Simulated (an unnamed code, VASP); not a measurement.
# Cross-check of CuF2 between VASP and the unnamed code, part 2 of 2

Wanted: the spread between two codes on one cell, functional and k mesh. The two relaxations start from unlike cells of this crystal (the structure described is the unnamed code's start), so only their ends are compared.

VASP 6.6.1 and the unnamed code.

So far: The starting structure; the unnamed code: relaxation of cell and atoms, PBE.

## 3. VASP: relaxation of cell and atoms, PBE

Level of this step: PBE, spin-polarised from an antiferromagnetic start; plane waves and PAW (Cu, F) (VASP).

Its own start cell and the same functional, mesh and smearing now go to VASP, with its own data sets.

Lines of VASP's logs that name or quote its potential files are left out.

INCAR reads:

```
SYSTEM = CuF2
PREC = Accurate
ENCUT = 600
EDIFF = 1E-07
NELM = 200
ISMEAR = 0
SIGMA = 0.01
LREAL = .FALSE.
ALGO = Normal
GGA = PE
NBANDS = 34
ISPIN = 2
MAGMOM = 0.62 -0.62 0 -0 0 -0
LASPH = .TRUE.
LMAXMIX = 4
LORBIT = 11
LWAVE = .FALSE.
LCHARG = .FALSE.
ISIF = 3
IBRION = 2
NSW = 80
EDIFFG = -0.005
GGA_COMPAT = .FALSE.
NELMIN = 4
KPAR = 2
```

POSCAR reads:

```
CuF2
1.0
    3.4486774887      0.0000000000      0.0781175524
    0.0000000000      4.6141726533      0.0000000000
   -2.7886800607      0.0000000000      4.5968761355
Cu F
2 4
Direct
    0.0000000000      0.0000000000      0.0000000000
    0.0000000921      0.5000000000      0.5000001097
    0.2399335828      0.2949180489      0.2930627244
    0.7600665093      0.7949180489      0.2069373852
    0.7600664172      0.7050819511      0.7069372756
    0.2399331895      0.2050819511      0.7930626148
```

KPOINTS reads:

```
Automatic mesh
0
Gamma
10 6 6
0 0 0
```

The projector-augmented-wave data sets are Cu and F (PBE family, release 64).

Command:

```
> mpirun -np 2 vasp_std
```

Numbers of over 12 decimals in the logs are rounded to 6 here.

The program printed:

```text
[banner, memory and clock lines left out]
running    2 mpi-ranks, on    1 nodes
 distrk:  each k-point on    1 cores,    2 groups
 distr:  one band on    1 cores,    1 groups

 POSCAR found type information on POSCAR CuF
 POSCAR found :  2 types and       6 ions
 LDA part: xc-table for (Slater+PW92), standard interpolation
 POSCAR, INCAR and KPOINTS ok, starting setup
 FFT: planning ... GRIDC
 FFT: planning ... GRID_SOFT
 FFT: planning ... GRID
 WAVECAR not read
 entering main loop
       N       E                     dE             d eps       ncg     rms          rms(c)
DAV:   1     0.665124248274E+03    0.66512E+03   -0.26690E+04 17826   0.226E+03
DAV:   2     0.702877538596E+02   -0.59484E+03   -0.54282E+03 18544   0.517E+02
DAV:   3    -0.253311309138E+02   -0.95619E+02   -0.91636E+02 19940   0.224E+02
DAV:   4    -0.297845407877E+02   -0.44534E+01   -0.44140E+01 24114   0.515E+01
DAV:   5    -0.298558808819E+02   -0.71340E-01   -0.71238E-01 21558   0.633E+00    0.163E+01
DAV:   6    -0.244693208082E+02    0.53866E+01   -0.35633E+01 23828   0.102E+02    0.804E+00
DAV:   7    -0.238655623833E+02    0.60376E+00   -0.47356E+00 23360   0.812E+01    0.330E+00
DAV:   8    -0.238896678034E+02   -0.24105E-01   -0.93252E-01 26030   0.869E+00    0.168E+00
DAV:   9    -0.238370661191E+02    0.52602E-01   -0.77357E-02 28158   0.101E+01    0.986E-01
DAV:  10    -0.238426342046E+02   -0.55681E-02   -0.32558E-02 26594   0.283E+00    0.401E-01
DAV:  11    -0.238420513300E+02    0.58287E-03   -0.43585E-03 27138   0.253E+00    0.107E-01
DAV:  12    -0.238422844735E+02   -0.23314E-03   -0.14602E-03 26144   0.552E-01    0.602E-02
DAV:  13    -0.238423503696E+02   -0.65896E-04   -0.30951E-04 25154   0.266E-01    0.257E-02
DAV:  14    -0.238423526027E+02   -0.22331E-05   -0.21690E-05 27434   0.831E-02    0.163E-02
DAV:  15    -0.238423545285E+02   -0.19258E-05   -0.98289E-06 25212   0.421E-02    0.612E-03
DAV:  16    -0.238423546025E+02   -0.73974E-07   -0.51809E-07 22514   0.239E-02
   1 F= -.23842355E+02 E0= -.23842355E+02  d E =-.238424E+02  mag=     0.0000
[... from here on, the cycles between the ionic steps are left out ...]
   2 F= -.23842397E+02 E0= -.23842397E+02  d E =-.425589E-04  mag=     0.0000
   3 F= -.23842396E+02 E0= -.23842396E+02  d E =-.409512E-04  mag=     0.0000
   4 F= -.23842397E+02 E0= -.23842397E+02  d E =-.427480E-04  mag=     0.0000
   5 F= -.23842398E+02 E0= -.23842398E+02  d E =-.431799E-04  mag=     0.0000
   6 F= -.23842398E+02 E0= -.23842398E+02  d E =-.430293E-04  mag=     0.0000
   7 F= -.23842398E+02 E0= -.23842398E+02  d E =-.431291E-04  mag=     0.0000
   8 F= -.23842422E+02 E0= -.23842422E+02  d E =-.245555E-04  mag=     0.0000
 ZBRENT: can't locate minimum, use default step
 trial-energy change:   -0.000025  1 .order   -0.000027   -0.000029   -0.000025
 step:   4.1205(harm=  7.0312)  dis= 0.00117  next Energy=   -23.842496 (dE=-0.984E-04)
 bond charge predicted
       N       E                     dE             d eps       ncg     rms          rms(c)
DAV:   1    -0.238432874234E+02   -0.86514E-03   -0.77157E-02 21262   0.230E+00    0.238E-01
DAV:   2    -0.238426410111E+02    0.64641E-03   -0.40187E-03 24866   0.911E-01    0.103E-01
DAV:   3    -0.238424987453E+02    0.14227E-03   -0.18658E-04 26314   0.275E-01    0.448E-02
DAV:   4    -0.238424701092E+02    0.28636E-04   -0.41486E-05 27020   0.122E-01    0.154E-02
DAV:   5    -0.238424697105E+02    0.39867E-06   -0.11553E-05 26354   0.447E-02    0.671E-03
DAV:   6    -0.238424699318E+02   -0.22134E-06   -0.17366E-06 24774   0.400E-02    0.294E-03
DAV:   7    -0.238424700442E+02   -0.11233E-06   -0.58505E-07 16890   0.104E-02    0.178E-03
DAV:   8    -0.238424700153E+02    0.28816E-07   -0.95207E-08  9440   0.825E-03
   9 F= -.23842470E+02 E0= -.23842470E+02  d E =-.722837E-04  mag=     0.0000
 curvature:  -3.45 expect dE=-0.350E-04 dE for cont linesearch -0.595E-05
 trial: gam=-0.04441 g(F)=  0.407E-05 g(S)=  0.607E-05 ort = 0.787E-05 (trialstep = 0.165E+01)
 search vector abs. value=  0.951E-05
 reached required accuracy - stopping structural energy minimisation
```

Parts of OUTCAR (step 3):

```text
ion  position               nearest neighbor table
   1  0.000  0.000  0.000-   3 1.93   5 1.93   6 1.93   4 1.93
   2  0.000  0.500  0.500-   6 1.93   4 1.93   5 1.93   3 1.93
   3  0.240  0.295  0.293-   1 1.93   2 1.93
   4  0.760  0.795  0.207-   2 1.93   1 1.93
   5  0.760  0.705  0.707-   1 1.93   2 1.93
   6  0.240  0.205  0.793-   2 1.93   1 1.93

  LATTYP: Found a simple monoclinic cell.
 ALAT       =     3.4495621132
 B/A-ratio  =     1.3376111233
 C/A-ratio  =     1.3686814791
 COS(beta)  =    -0.1621773699

 Subroutine GETGRP returns: Found  4 space group operations
 (whereof  2 operations were pure point group operations)

The static configuration has the point symmetry S_2 .
 The point group associated with its full space group is C_2h.

 Found    128 irreducible k-points:

   k-points           NKPTS =    128   k-points in BZ     NKDIM =    128   number of bands    NBANDS=     34

   dimension x,y,z NGX =    28 NGY =   40 NGZ =   48
   dimension x,y,z NGXF=    56 NGYF=   80 NGZF=   96

   ENCUT  =  600.0 eV  44.10 Ry    6.64 a.u.   6.89  9.22 10.74*2*pi/ulx,y,z

   NELECT =      50.0000    total number of electrons

 k-points in reciprocal lattice and weights: Automatic mesh
   0.00000000  0.00000000  0.00000000       0.003
   0.10000000  0.00000000  0.00000000       0.006
   0.20000000  0.00000000  0.00000000       0.006
   0.30000000  0.00000000  0.00000000       0.006
   0.40000000  0.00000000  0.00000000       0.006
   0.50000000  0.00000000  0.00000000       0.003
   0.00000000  0.16666667  0.00000000       0.006
   0.10000000  0.16666667  0.00000000       0.011
   0.20000000  0.16666667  0.00000000       0.011
[...]
0.40000000  0.50000000  0.50000000       0.006
   0.50000000  0.50000000  0.50000000       0.003

 average (electrostatic) potential at core
       1 -69.8881       2 -69.8881       3 -77.8982       4 -77.8982       5 -77.8982
       6 -77.8982

 E-fermi :   0.7991

 spin component 1
 k-point     1 :       0.0000    0.0000    0.0000
  band No.  band energies     occupation
    ...
     21      -0.5588      1.00000
     22      -0.2640      1.00000
     23      -0.0854      1.00000
     24       0.3542      1.00000
     25       0.6543      1.00000
     26       1.8189      0.00000
     27       4.1364      0.00000
     28       9.4359      0.00000
     29       9.6455      0.00000
     30      10.2969      0.00000
    ...

 k-point     2 :       0.1000    0.0000    0.0000
  band No.  band energies     occupation
    ...
     21      -0.5084      1.00000
     22      -0.1966      1.00000
     23      -0.1035      1.00000
     24       0.2840      1.00000
     25       0.5757      1.00000
     26       1.8134      0.00000
     27       4.4283      0.00000
     28       9.6608      0.00000
     29       9.6720      0.00000
     30      10.5051      0.00000
    ...

 k-point     3 :       0.2000    0.0000    0.0000
  band No.  band energies     occupation
    ...
     21      -0.4171      1.00000
     22      -0.1631      1.00000
     23      -0.0434      1.00000
     24       0.1337      1.00000
     25       0.3730      1.00000
     26       1.8063      0.00000
     27       5.2190      0.00000
     28       9.7227      0.00000
     29      10.1771      0.00000
     30      11.0438      0.00000
    ...

 k-point     4 :       0.3000    0.0000    0.0000
  band No.  band energies     occupation
    ...
     21      -0.3768      1.00000
     22      -0.2516      1.00000
     23      -0.1118      1.00000
     24       0.0868      1.00000
     25       0.3107      1.00000
     26       1.8113      0.00000
     27       6.3126      0.00000
     28       9.7782      0.00000
     29      10.4548      0.00000
     30      11.4736      0.00000
    ...

 k-point     5 :       0.4000    0.0000    0.0000
  band No.  band energies     occupation
    ...
     21      -0.4784      1.00000
     22      -0.2711      1.00000
     23      -0.1861      1.00000
     24      -0.0686      1.00000
     25       0.5005      1.00000
     26       1.8265      0.00000
     27       7.5018      0.00000
     28       9.8542      0.00000
     29       9.9928      0.00000
     30      10.8206      0.00000
    ...

 k-point     6 :       0.5000    0.0000    0.0000
  band No.  band energies     occupation
    ...
     21      -0.5066      1.00000
     22      -0.2895      1.00000
     23      -0.2160      1.00000
     24      -0.0953      1.00000
     25       0.5806      1.00000
     26       1.8353      0.00000
     27       8.3147      0.00000
     28       9.3633      0.00000
     29       9.9500      0.00000
     30      10.4561      0.00000
    ...

  Total        0.0064218      0.0238894      0.0046659      0.0000000      0.0000000     -0.0077580
  in kB        0.1391093      0.5174903      0.1010716      0.0000000      0.0000000     -0.1680538
  external PRESSURE =       0.2525571 kB  Pullay stress =       0.0000000 kB

  energy-cutoff  :      600.00
  volume of cell :       73.96
      direct lattice vectors                 reciprocal lattice vectors
     3.442676200  0.000000000  0.074258618     0.286719932  0.000000000  0.173934225
     0.000000000  4.612640336  0.000000000     0.000000000  0.216795572  0.000000000
    -2.789000673  0.000000000  4.597497030    -0.004631091  0.000000000  0.214700277

 POSITION                                       TOTAL-FORCE (eV/Angst)
 -----------------------------------------------------------------------------------
     -0.00000      0.00000      0.00000         0.000000      0.000000      0.000000
     -1.39450      2.30632      2.29875         0.000000      0.000000      0.000000
      0.00957      1.36178      1.36497         0.003566      0.001470     -0.002491
      2.03861      3.66810      1.00803        -0.003566      0.001470      0.002491
      0.64411      3.25086      3.30678        -0.003566     -0.001470      0.002491
     -1.38493      0.94454      3.66372         0.003566     -0.001470     -0.002491
 -----------------------------------------------------------------------------------
    total drift:                                0.001842      0.001007      0.000033

  FREE ENERGIE OF THE ION-ELECTRON SYSTEM (eV)
  ---------------------------------------------------
  free  energy   TOTEN  =       -23.8424700153 eV

  energy  without entropy=      -23.8424700153  energy(sigma->0) =      -23.84247002

 reached required accuracy - stopping structural energy minimisation

 total charge
# of ion       s       p       d       tot
------------------------------------------
    1        0.290   0.306   9.066   9.662
    2        0.290   0.306   9.066   9.662
    3        1.732   4.336   0.000   6.068
    4        1.732   4.336   0.000   6.068
    5        1.732   4.336   0.000   6.068
    6        1.732   4.336   0.000   6.068
--------------------------------------------------
tot          7.510  17.956  18.131  43.597

 magnetization (x)
# of ion       s       p       d       tot
------------------------------------------
    1       -0.005  -0.004   0.623   0.613
    2        0.005   0.004  -0.623  -0.613
    3        0.000   0.001   0.000   0.001
    4       -0.000  -0.001   0.000  -0.001
    5        0.000   0.001   0.000   0.001
    6       -0.000  -0.001   0.000  -0.001
--------------------------------------------------
tot          0.000   0.000   0.000   0.000

[... 2 further parts left out ...]
```

CONTCAR:

```
CuF2
   1.00000000000000
     3.4426761996310575    0.0000000000000000    0.0742586176437381
     0.0000000000000000    4.6126403357487611    0.0000000000000000
    -2.7890006726140300    0.0000000000000000    4.5974970301344804
  Cu              F
     2     4
Direct
     0.0000000000000000    0.0000000000000000    0.0000000000000000
     0.0000000921000023    0.5000000000000000    0.5000001096999966
     0.2401589956419024    0.2952271937120199    0.2930160805616576
     0.7598410964580999    0.7952271937120197    0.2069840290383444
     0.7598410043580976    0.7047728062879803    0.7069839194383424
     0.2401586023419036    0.2047728062879801    0.7930159709616557
```

The run keeps the 4 symmetry operations of its start, so it cannot find a distortion of lower symmetry.

## 4. Comparison

Known differences besides the potentials themselves: VASP starts from the moments at which the unnamed code ended; the data sets hold 66 valence electrons in the unnamed code (on its default PAW (the set named soft_2) files) and 50 in VASP; the cutoff is 420 eV in the unnamed code and 600 eV in VASP; the unnamed code adds a Pulay correction to the stress that steers its cell, VASP none; site moments are counted in spheres of each program's own size. Total energies have different zeros and are not compared.

Both answers:

```tsv
quantity	unnamed code	VASP	difference
volume (Å³)	74.82	73.96	+1.16 %
edge a after relaxation, in the typed setting (Å)	3.482	3.443	+1.11 %
edge b after relaxation, in the typed setting (Å)	4.615	4.613	+0.06 %
edge c after relaxation, in the typed setting (Å)	5.356	5.377	-0.40 %
moment on Cu1 (μB)	0.62	0.61	+0.01
moment on Cu2 (μB)	-0.62	-0.61	-0.01
```

## 5. Outcome

- difference in volume (relaxation of cell and atoms, PBE): 1.2 %

What this shows: The difference in volume is 1.2 % (relaxation of cell and atoms, PBE), at about the 1.2 % picked in this series as the mark of a large difference, as far as the stopping tolerances let one tell. The data sets hold unlike numbers of valence electrons (66 in the unnamed code and 50 in VASP), so part of the differences may come from the potentials. How closely two codes agree says nothing of how well the functional describes the real material.

[Lines on the potential files, build, host, timing and source positions are cut from VASP's logs without a mark.]

[Logs are printed without paths, hosts, clocks, repeated set-up lines and the standing remarks that a program may print on its own settings, such as how far it seeks lower states.]

[Hosts, paths, dates, database ids (printed as entryN), source tags and the programs' standing remarks are cut or masked in the printed files.]

[VASP runs that did not converge can be left out without a line of their own.]
